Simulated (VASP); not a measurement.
# BN: the relaxed cell at several levels

Aim: relax BN at several levels and hold each cell against experiment. The levels: PBE, LDA, r2SCAN and PBE + D3(BJ). LASPH is on for some levels and off for others; the table marks which. The start is a cell from a database of measured crystal structures.

Main program and level: VASP 6.6.1; PBE; plane waves and PAW (B, N), in the first sound run; inputs show where later runs differ.

The experiments to compare with:

For BN, hexagonal layered, AA' stacking (commercial high-purity powder, 300 K), “Anisotropic thermo-mechanical response of layered hexagonal boron nitride and black phosphorus: application as a simultaneous pressure and temperature sensor” (2023, arxiv:2307.07533) gives, by synchrotron powder XRD, Le Bail: lattice constant a (a at 300 K) 2.5069 ± 0.0002 Å [300 K value from polynomial fit to temperature-dependent data]; lattice constant c (c at 300 K) 6.6706 ± 0.0007 Å [300 K value from linear fit to temperature-dependent data].

The database entry behind the starting cell differs from later determinations by our own check (about 0.3 % short, minor phase), so it need not match the best structure at ambient conditions.

## 1. The structure

Before any relaxation, the start is as follows. The structure is hexagonal, space group P6_3/mmc (No. 194). The conventional cell has a = 2.498 Å, b = 2.498 Å, c = 6.636 Å, α = 90.00°, β = 90.00°, γ = 120.00°. Nearest to B lie 3 N at 1.44 Å. Nearest to N lie 3 B at 1.44 Å. Farther neighbours and most contacts between anions are not listed.

Coordinates:

```xyz
4
Lattice="2.4982 0.0000 0.0000 -1.2491 2.1635 0.0000 0.0000 0.0000 6.6357" Properties=species:S:1:pos:R:3 pbc="T T T"
B     0.0000    1.4424    1.6589
B     1.2491    0.7212    4.9768
N     0.0000    1.4424    4.9768
N     1.2491    0.7212    1.6589
```

## 2. Relaxation with PBE

Properties are meant for the cell that this level of theory prefers, so cell and atoms are relaxed first (ISIF = 3) until forces and stress are small; EDIFFG sets the threshold. PBE, the usual starting point, adds the gradient of the density.

INCAR

```
SYSTEM = BN
PREC = Accurate
ENCUT = 560
EDIFF = 1E-06
NELM = 100
ISMEAR = -1
SIGMA = 0.05
LREAL = .FALSE.
ALGO = Normal
GGA = PE
NBANDS = 14
LORBIT = 11
LWAVE = .FALSE.
LCHARG = .FALSE.
KPAR = 2
IBRION = 2
NSW = 60
ISIF = 3
EDIFFG = -0.01
```

POSCAR

```
BN
1.0
    2.4982400000      0.0000000000      0.0000000000
   -1.2491200000      2.1635393048      0.0000000000
    0.0000000000      0.0000000000      6.6357000000
B N
2 2
Direct
    0.3333333333      0.6666666667      0.2500000000
    0.6666666667      0.3333333333      0.7500000000
    0.3333333333      0.6666666667      0.7500000000
    0.6666666667      0.3333333333      0.2500000000
```

KPOINTS

```
Automatic mesh
0
Gamma
10 10 4
0 0 0
```

The projector-augmented-wave data sets are B and N (PBE family, release 64).

On the command line:

```console
$ mpirun -np 2 vasp_std
```

Output:

```text
[banner, memory and clock lines left out]
running    2 mpi-ranks, on    1 nodes
 distrk:  each k-point on    1 cores,    2 groups
 distr:  one band on    1 cores,    1 groups

 POSCAR found type information on POSCAR B N
 POSCAR found :  2 types and       4 ions
 LDA part: xc-table for (Slater+PW92), standard interpolation
 POSCAR, INCAR and KPOINTS ok, starting setup
 FFT: planning ... GRIDC
 FFT: planning ... GRID_SOFT
 FFT: planning ... GRID
 WAVECAR not read
 entering main loop
       N       E                     dE             d eps       ncg     rms          rms(c)
DAV:   1     0.594637342062E+02    0.59464E+02   -0.84359E+03  1176   0.112E+03
DAV:   2    -0.348635794644E+02   -0.94327E+02   -0.84524E+02  1608   0.256E+02
DAV:   3    -0.387235130325E+02   -0.38599E+01   -0.38359E+01  1554   0.536E+01
DAV:   4    -0.387549856369E+02   -0.31473E-01   -0.31458E-01  1380   0.516E+00
DAV:   5    -0.387553502337E+02   -0.36460E-03   -0.36457E-03  1548   0.543E-01    0.113E+01
DAV:   6    -0.355128490810E+02    0.32425E+01   -0.63856E+00  1428   0.206E+01    0.509E+00
DAV:   7    -0.352227946996E+02    0.29005E+00   -0.54715E-01  1488   0.610E+00    0.315E+00
DAV:   8    -0.351456526423E+02    0.77142E-01   -0.26510E-01  1404   0.367E+00    0.445E-01
DAV:   9    -0.351416283971E+02    0.40242E-02   -0.15607E-02  1308   0.106E+00    0.193E-01
DAV:  10    -0.351425532303E+02   -0.92483E-03   -0.12405E-03  1368   0.292E-01    0.341E-02
DAV:  11    -0.351426577849E+02   -0.10455E-03   -0.11822E-04  1410   0.957E-02    0.250E-02
DAV:  12    -0.351426645549E+02   -0.67701E-05   -0.28692E-05  1326   0.427E-02    0.361E-03
DAV:  13    -0.351426646799E+02   -0.12493E-06   -0.94516E-07  1152   0.804E-03
   1 F= -.35142665E+02 E0= -.35142665E+02  d E =-.351427E+02
 curvature:   0.00 expect dE= 0.000E+00 dE for cont linesearch  0.000E+00
 trial: gam= 0.00000 g(F)=  0.120E-46 g(S)=  0.531E-01 ort = 0.000E+00 (trialstep = 0.100E+01)
 search vector abs. value=  0.531E-01
 bond charge predicted
       N       E                     dE             d eps       ncg     rms          rms(c)
DAV:   1    -0.351811720623E+02   -0.38508E-01   -0.15038E+00  1344   0.116E+01    0.170E+00
DAV:   2    -0.351286153293E+02    0.52557E-01   -0.11343E-01  1398   0.298E+00    0.524E-01
DAV:   3    -0.351269892961E+02    0.16260E-02   -0.13665E-02  1380   0.883E-01    0.189E-01
DAV:   4    -0.351264122968E+02    0.57700E-03   -0.81792E-04  1410   0.264E-01    0.951E-02
DAV:   5    -0.351262760262E+02    0.13627E-03   -0.19020E-04  1362   0.110E-01    0.364E-02
DAV:   6    -0.351262694299E+02    0.65962E-05   -0.18951E-05  1530   0.415E-02    0.523E-03
DAV:   7    -0.351262695143E+02   -0.84369E-07   -0.90306E-07   684   0.851E-03
   2 F= -.35126270E+02 E0= -.35126270E+02  d E =0.163952E-01
[...]
3 F= -.35152517E+02 E0= -.35152517E+02  d E =-.985259E-02
[...]
4 F= -.35156731E+02 E0= -.35156731E+02  d E =-.421375E-02
[...]
5 F= -.35167380E+02 E0= -.35167380E+02  d E =-.148632E-01
[...]
6 F= -.35181282E+02 E0= -.35181282E+02  d E =-.287651E-01
[...]
7 F= -.35183898E+02 E0= -.35183898E+02  d E =-.313812E-01
 curvature:  -3.83 expect dE=-0.240E-02 dE for cont linesearch -0.199E-02
 ZBRENT: bracketing found
 ZBRENT: interpolating
 opt :  14.3834  next Energy=   -35.188044 (dE=-0.355E-01)
 bond charge predicted
       N       E                     dE             d eps       ncg     rms          rms(c)
DAV:   1    -0.353965430976E+02   -0.21264E+00   -0.64109E+00  1194   0.200E+01    0.221E+00
DAV:   2    -0.352290113674E+02    0.16753E+00   -0.21893E-01  1278   0.396E+00    0.929E-01
DAV:   3    -0.351920449258E+02    0.36966E-01   -0.67518E-02  1434   0.187E+00    0.354E-01
DAV:   4    -0.351872913664E+02    0.47536E-02   -0.86656E-03  1440   0.771E-01    0.122E-01
DAV:   5    -0.351869079792E+02    0.38339E-03   -0.16888E-03  1476   0.323E-01    0.710E-02
DAV:   6    -0.351869232734E+02   -0.15294E-04   -0.17035E-04  1260   0.126E-01    0.784E-03
DAV:   7    -0.351869292186E+02   -0.59452E-05   -0.93009E-06  1434   0.262E-02    0.442E-03
DAV:   8    -0.351869311694E+02   -0.19508E-05   -0.19385E-06  1222   0.102E-02    0.260E-03
DAV:   9    -0.351869310791E+02    0.90260E-07   -0.12265E-07   786   0.291E-03
   8 F= -.35186931E+02 E0= -.35186931E+02  d E =-.344138E-01
 curvature:  -7.95 expect dE=-0.113E-03 dE for cont linesearch -0.477E-04
 trial: gam=-0.01697 g(F)=  0.376E-46 g(S)=  0.142E-04 ort = 0.182E-03 (trialstep = 0.358E+01)
 search vector abs. value=  0.959E-05
 reached required accuracy - stopping structural energy minimisation
```

The job ended after 27 s (2 MPI ranks of Intel Xeon 6975P-C (Granite Rapids), shared host; peak memory 0.3 GiB; 52 s of CPU time).

The logs omit lines about the potential files and the build; timing stands in the text.

From OUTCAR (step 2):

```text
ion  position               nearest neighbor table
   1  0.333  0.667  0.250-   4 1.44   4 1.44   4 1.44
   2  0.667  0.333  0.750-   3 1.44   3 1.44   3 1.44
   3  0.333  0.667  0.750-   2 1.44   2 1.44   2 1.44
   4  0.667  0.333  0.250-   1 1.44   1 1.44   1 1.44

  LATTYP: Found a hexagonal cell.
 ALAT       =     2.4982400000
 C/A-ratio  =     2.6561499296

 Subroutine GETGRP returns: Found 24 space group operations
 (whereof 12 operations were pure point group operations)

The static configuration has the point symmetry D_3d.
 The point group associated with its full space group is D_6h.

 Found     42 irreducible k-points:

   k-points           NKPTS =     42   k-points in BZ     NKDIM =     42   number of bands    NBANDS=     14

   dimension x,y,z NGX =    20 NGY =   20 NGZ =   54
   dimension x,y,z NGXF=    40 NGYF=   40 NGZF=  108

   ENCUT  =  560.0 eV  41.16 Ry    6.42 a.u.   4.82  4.82 12.80*2*pi/ulx,y,z

   NELECT =      16.0000    total number of electrons

 k-points in reciprocal lattice and weights: Automatic mesh
   0.00000000  0.00000000  0.00000000       0.003
   0.10000000  0.00000000  0.00000000       0.015
   0.20000000  0.00000000  0.00000000       0.015
   0.30000000  0.00000000  0.00000000       0.015
   0.40000000 -0.00000000  0.00000000       0.015
   0.50000000  0.00000000  0.00000000       0.007
   0.10000000  0.10000000  0.00000000       0.015
   0.20000000  0.10000000  0.00000000       0.030
   0.30000000  0.10000000  0.00000000       0.030
[...]
0.40000000  0.20000000  0.50000000       0.015
   0.30000000  0.30000000  0.50000000       0.015

 average (electrostatic) potential at core
       1 -29.9295       2 -29.9295       3 -65.8245       4 -65.8245

 E-fermi :   2.3976

 k-point     1 :       0.0000    0.0000    0.0000
  band No.  band energies     occupation
    ...
      4      -3.1946      2.00000
      5       0.0341      2.00000
      6       0.0341      2.00000
      7       0.0451      2.00000
      8       0.0451      2.00000
      9       6.0933      0.00000
     10      10.3525      0.00000
     11      12.8761      0.00000
     12      12.8761      0.00000
     13      12.9227      0.00000
    ...

 k-point     2 :       0.1000    0.0000    0.0000
  band No.  band energies     occupation
    ...
      4      -2.9490      2.00000
      5      -0.7494      2.00000
      6      -0.7445      2.00000
      7      -0.3265      2.00000
      8      -0.3132      2.00000
      9       6.4385      0.00000
     10      10.3785      0.00000
     11      12.4885      0.00000
     12      12.8013      0.00000
     13      13.4453      0.00000
    ...

 k-point     3 :       0.2000    0.0000    0.0000
  band No.  band energies     occupation
    ...
      4      -2.6177      2.00000
      5      -2.6076      2.00000
      6      -2.2321      2.00000
      7      -1.1378      2.00000
      8      -1.1209      2.00000
      9       7.3476      0.00000
     10      10.1675      0.00000
     11      11.7219      0.00000
     12      12.0412      0.00000
     13      12.5982      0.00000
    ...

  Total        0.0182782      0.0182782      0.0225371      0.0000000      0.0000000      0.0000000
  in kB        0.7203006      0.7203006      0.8881359      0.0000000      0.0000000      0.0000000
  external PRESSURE =       0.7762457 kB  Pullay stress =       0.0000000 kB

  energy-cutoff  :      560.00
  volume of cell :       40.66
      direct lattice vectors                 reciprocal lattice vectors
     2.512461183  0.000000000  0.000000000     0.398016099  0.229794702 -0.000000000
    -1.256230591  2.175855210 -0.000000000     0.000000000  0.459589404 -0.000000000
     0.000000000  0.000000000  7.437042598     0.000000000  0.000000000  0.134462051

 POSITION                                       TOTAL-FORCE (eV/Angst)
 -----------------------------------------------------------------------------------
     -0.00000      1.45057      1.85926        -0.000000     -0.000000     -0.000000
      1.25623      0.72529      5.57778         0.000000      0.000000      0.000000
     -0.00000      1.45057      5.57778        -0.000000     -0.000000      0.000000
      1.25623      0.72529      1.85926         0.000000      0.000000      0.000000
 -----------------------------------------------------------------------------------
    total drift:                                0.000000     -0.000000      0.000000

  FREE ENERGIE OF THE ION-ELECTRON SYSTEM (eV)
  ---------------------------------------------------
  free  energy   TOTEN  =       -35.1869310791 eV

  energy  without entropy=      -35.1869310791  energy(sigma->0) =      -35.18693108

 reached required accuracy - stopping structural energy minimisation

 total charge
# of ion       s       p       d       tot
------------------------------------------
    1        0.740   1.413   0.000   2.153
    2        0.740   1.413   0.000   2.153
    3        1.225   2.783   0.000   4.008
    4        1.225   2.783   0.000   4.008
--------------------------------------------------
tot          3.930   8.392   0.000  12.322

[... 3 further parts left out ...]
```

The gap is read on the k-mesh alone, so it is an upper bound where the band edges lie off the mesh. The bonds form layers, held to each other by dispersion, which PBE lacks, so the spacing between them is unreliable. After so large a change of volume the plane waves of the start cell no longer fit, so the final stress carries a basis-set error. The run keeps the 24 symmetry operations of its start, so it cannot find a distortion of lower symmetry.

The steps of the relaxation:

```
step  energy less that of the first step (eV)  largest force (eV/Å)  pressure (GPa)  volume (Å³)
   1                                   0.0000                0.0000            5.16        35.87
   2                                   0.0164                0.0000           -6.60        37.39
   3                                  -0.0099                0.0000            0.46        36.44
   4                                  -0.0141                0.0000            0.41        36.69
   5                                  -0.0247                0.0000            0.33        37.46
   6                                  -0.0386                0.0000            0.21        39.01
   7                                  -0.0412                0.0000           -0.09        42.09
   8                                  -0.0443                0.0000            0.08        40.66
```

```
     cell as run  before  after   change
           a (Å)   2.498  2.512   +0.6 %
           b (Å)   2.498  2.512   +0.6 %
           c (Å)   6.636  7.437  +12.1 %
volume (Å³/atom)    8.97  10.16  +13.4 %
```

Final coordinates:

```xyz
4
Lattice="2.5125 0.0000 0.0000 -1.2562 2.1759 0.0000 0.0000 0.0000 7.4370" Properties=species:S:1:pos:R:3 pbc="T T T"
B     0.0000    1.4506    1.8593
B     1.2562    0.7253    5.5778
N     0.0000    1.4506    5.5778
N     1.2562    0.7253    1.8593
```

Numbers from this step:

```yaml
electrons: 16
bands: 14
irreducible_k_points: 42
symmetry_operations: 24
free_energy_toten: -35.19 eV
fermi_energy: 2.398 eV
pressure: 0.07762 GPa
metallic: no
valence_top_at_k: 0.3, 0.3, 0
conduction_bottom_at_k: 0.5, 0, 0
least_direct_gap_at_k: 0.3, 0.3, 0
scf_cycles_over_all_ionic_steps: 68
gap_on_the_k_mesh: 4.468 eV
least_direct_gap_on_the_k_mesh: 4.818 eV
```

It ends with forces that vanish by symmetry and a pressure of 0.08 GPa. The volume lies +13.4 % from that of the database's start. That is far more than a functional's usual error. The conventional cell has a = 2.512 and c = 7.437 Å.

(Continued in part 2 of 3.)

[Lines on the potential files, build, host, timing and source positions are cut from VASP's logs without a mark.]

[Logs are printed without paths, hosts, clocks, repeated set-up lines and the standing remarks that a program may print on its own settings, such as how far it seeks lower states.]

[Hosts, paths, dates, database ids (printed as entryN), source tags and the programs' standing remarks are cut or masked in the printed files.]

[A measured line is paired with the nearest computed mode of its activity, which favours agreement.]

[In band tables of VASP the shares of atoms and orbitals are scaled to a sum of 1 inside the atoms' spheres.]
